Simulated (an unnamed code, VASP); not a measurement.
# Re (Rhenium) in two plane-wave programs, part 2 of 2

One calculation is typed for both programs; each brings its own data sets. How far apart do they land? Of the first pair: The structure shown is the end of the unnamed-code relaxation below.

VASP 6.6.1 and the unnamed code.

So far: The starting structure; the unnamed code: relaxation, LDA; VASP: single point, LDA; Side by side.

### Step 5. VASP: zone-centre phonons, LDA

Level of this step: LDA; plane waves and PAW (Re) (VASP).

Second derivatives magnify differences that forces hide, and they need a tight electronic threshold. The cell compared in this pair holds 25.80 Å³, against 30.38 Å³ for the pair before.

Contents of INCAR:

```
SYSTEM = Re
PREC = Accurate
ENCUT = 600
EDIFF = 1E-08
NELM = 120
ISMEAR = 1
SIGMA = 0.2
LREAL = .FALSE.
ALGO = Normal
GGA = PW92
NBANDS = 13
LASPH = .TRUE.
LORBIT = 11
LWAVE = .FALSE.
LCHARG = .FALSE.
ISIF = 2
IBRION = 8
GGA_COMPAT = .FALSE.
KPAR = 2
```

Contents of POSCAR:

```
Re
1.0
    2.6424663997      0.0000000000      0.0000000000
   -1.3212331998      2.2884430308      0.0000000000
    0.0000000000      0.0000000000      4.2656879232
Re
2
Direct
    0.3333333334      0.6666666668      0.2500000000
    0.6666666668      0.3333333334      0.7500000000
```

Contents of KPOINTS:

```
Automatic mesh
0
Gamma
18 18 12
0 0 0
```

The projector-augmented-wave data sets are Re (LDA family, release 64).

On the command line:

```bash
$ mpirun -np 2 vasp_std
```

Numbers of over 12 decimals in the logs are rounded to 6 here.

The program printed:

```text
[banner, memory and clock lines left out]
running    2 mpi-ranks, on    1 nodes
[...]
[... a notice as in an earlier step ...]

 LDA part: xc-table for (Slater(with rela. corr.)+PW92), standard interpolation
 POSCAR, INCAR and KPOINTS ok, starting setup
[...]
entering main loop
       N       E                     dE             d eps       ncg     rms          rms(c)
DAV:   1     0.132186591354E+03    0.13219E+03   -0.64993E+03  7347   0.127E+03
DAV:   2    -0.190651463374E+02   -0.15125E+03   -0.13294E+03 10335   0.463E+02
DAV:   3    -0.281292080467E+02   -0.90641E+01   -0.79100E+01 11169   0.156E+02
DAV:   4    -0.283058449541E+02   -0.17664E+00   -0.17307E+00 11054   0.127E+01
[...]
DAV:  11    -0.270444500666E+02    0.26542E-05   -0.97415E-07 11075   0.191E-02    0.194E-03
DAV:  12    -0.270444500210E+02    0.45599E-07   -0.25470E-08  8640   0.284E-03    0.884E-04
DAV:  13    -0.270444500213E+02   -0.26603E-09   -0.41124E-09  5952   0.119E-03
   1 F= -.27044450E+02 E0= -.27044483E+02  d E =0.986474E-04
[...]
RMM:  10    -0.144078847833E+00    0.32212E-07   -0.39415E-08 58163   0.632E-04    0.265E-05
RMM:  11    -0.144078899952E+00   -0.52119E-07   -0.25345E-08 59000   0.500E-04    0.178E-05
RMM:  12    -0.144078893082E+00    0.68699E-08   -0.36248E-08 57389   0.486E-04    0.242E-06
 first order change of Fermi-energy  -0.16260E-04
 force on displaced ion       1 direction 1 :  -6.702   0.001   0.000
 Linear response progress:
  Degree of freedom:   2/  2
       N       E                     dE             d eps       ncg     rms          rms(c)
RMM:   1    -0.132167441303E+00   -0.13217E+00    0.17666E-03 10644   0.260E+01
RMM:   2    -0.191270045036E+00   -0.59103E-01   -0.47230E-02 15819   0.249E+00    0.211E-01
RMM:   3    -0.192760894978E+00   -0.14908E-02   -0.19959E-02 18760   0.916E-01    0.119E-01
RMM:   4    -0.192297521661E+00    0.46337E-03   -0.30202E-04 18534   0.195E-01    0.739E-02
[...]
RMM:  15    -0.192649197256E+00   -0.30721E-08   -0.12471E-07 21627   0.459E-04    0.366E-07
RMM:  16    -0.192649196994E+00    0.26187E-09   -0.13233E-07 21572   0.458E-04    0.119E-07
RMM:  17    -0.192649196517E+00    0.47707E-09   -0.13045E-07 20097   0.459E-04    0.473E-08
 first order change of Fermi-energy   0.75763E-04
 force on displaced ion       1 direction 3 :  -0.000  -0.000 -11.214
 Linear response finished
```

Parts of OUTCAR (step 5):

```text
  Total        9.1642512      9.1642512      9.1334818      0.0000000      0.0000000      0.0000000
  in kB      569.2052652    569.2052652    567.2941331      0.0000000      0.0000000      0.0000000
  external PRESSURE =     568.5682212 kB  Pullay stress =       0.0000000 kB

 POSITION                                       TOTAL-FORCE (eV/Angst)
 -----------------------------------------------------------------------------------
      0.00000      1.52563      1.06642        -0.000000      0.000000      0.000000
      1.32123      0.76281      3.19927         0.000000      0.000000      0.000000
 -----------------------------------------------------------------------------------
    total drift:                               -0.000000     -0.000000      0.000000

[... 1 part as in an earlier step ...]

[... 1 further part left out ...]
```

Energies printed during the response cycles are not total energies of the cell.

### Step 6. The unnamed code: zone-centre phonons, LDA

The same cell, functional (in two slightly different forms), mesh and smearing now go to the unnamed code, which takes its cutoff from its data sets.

The cell is taken from a series of runs on this material, whose earlier steps may have relaxed, scaled, displaced or heated it; both programs get it as it stands.

Contents of input.yaml:

```yaml
crystal:
  lattice:
    - [2.6424663997, 0.0, 0.0]
    - [-1.3212331998, 2.2884430308, 0.0]
    - [0.0, 0.0, 4.2656879232]
  atoms:
    - { symbol: Re, position: [0.3333333333, 0.6666666667, 0.25] }
    - { symbol: Re, position: [0.6666666667, 0.3333333333, 0.75] }
kpoints:
  mp_grid: { grid: [18, 18, 12] }
hamiltonian:
  xc: lda
  pseudopotentials: { kind: paw, paw: { folder: soft_1 }, xc_functional: pbe }
scf:
  occupations: { method: methfessel_paxton, width: 0.2 }
output:
  eigenvalues: true
phonons:
  method: dfpt
```

On the command line:

```bash
$ dft run input.yaml --threads 4 --pin off --max-ram 10240MiB --backend cpu --events-out ev --progress --plain --runs-dir out
```

The program printed:

```text
zone centre: on kpoints.mp_grid the ground state, and the responses unless they are solved on pairs of k-points, stand on 637 of the mesh's 3888 k-points, reduced under 4 symmetry operations, with k and −k counted as one. Each operation leaves every solved displacement unchanged or reverses it
[...]
Crystal: 2 atoms, lattice volume = 25.795 Å³
[...]
k mesh reduced under 4 symmetry operations, with k and −k counted as one. Each operation leaves every solved displacement unchanged or reverses it
  ASR residual: 6.169e-5 → 0.000e0 eV/Å²; symmetrization residual: 7.644e-10 eV/Å²
  ASR residual per site (eV/Å²): 6.17e-5 6.17e-5
  Γ frequencies (cm⁻¹): 0.00 0.00 0.00 141.37 141.37 184.56
  non-analytic LO–TO correction: not included (Born effective charges unavailable; polar crystals: no LO–TO splitting at Γ)
[key lines of the parts left out:]
SCF converged after 8 iterations
Free energy (F): -21216.722491 eV
Fermi energy:    27.568568 eV
```

Wall time 21 s (4 threads of Arm Neoverse V1, shared host); peak memory 1.1 GiB.

### Step 7. Comparison

What differs besides the data sets and the points named for the pairs above, as far as they apply: the data sets hold 30 valence electrons in the unnamed code (on its PAW soft_1 files) and 14 in VASP. Total energies have different zeros and are not compared.

Both answers:

```
                  quantity  unnamed  VASP  difference
optical mode 1 to 2 (cm⁻¹)   141.4  139.9     +1.04 %
     optical mode 3 (cm⁻¹)   184.6  181.0     +1.98 %
```

Modes are paired by rising frequency, not by their patterns, so a pair may set unlike modes beside each other; they are those without the splitting of longitudinal modes.

### Step 8. Outcome

```yaml
difference_in_pressure_single_point_lda: -0.59 GPa
r_m_s_difference_of_the_optical_zone_centre_modes_each_program_s_sorted_by_frequency_zone_centre_phonons_lda: 2.4 cm⁻¹
difference_in_optical_mode_3_zone_centre_phonons_lda: +2.0 %
```

In words: The difference in pressure is -0.59 GPa (single point, LDA), within the 1 GPa picked in this series as the mark of a large difference. The data sets hold unlike numbers of valence electrons (30 in the unnamed code and 14 in VASP), so part of the differences may come from the potentials. Among the rows given in per cent, the largest difference of the zone-centre phonons, LDA pair is in optical mode 3, +2.0 %. How closely two codes agree says nothing of how well the functional describes the real material.

[Lines on the potential files, build, host, timing and source positions are cut from VASP's logs without a mark.]

[Logs are printed without paths, hosts, clocks, repeated set-up lines and the standing remarks that a program may print on its own settings, such as how far it seeks lower states.]

[Hosts, paths, dates, database ids (printed as entryN), source tags and the programs' standing remarks are cut or masked in the printed files.]

[VASP runs that did not converge can be left out without a line of their own.]
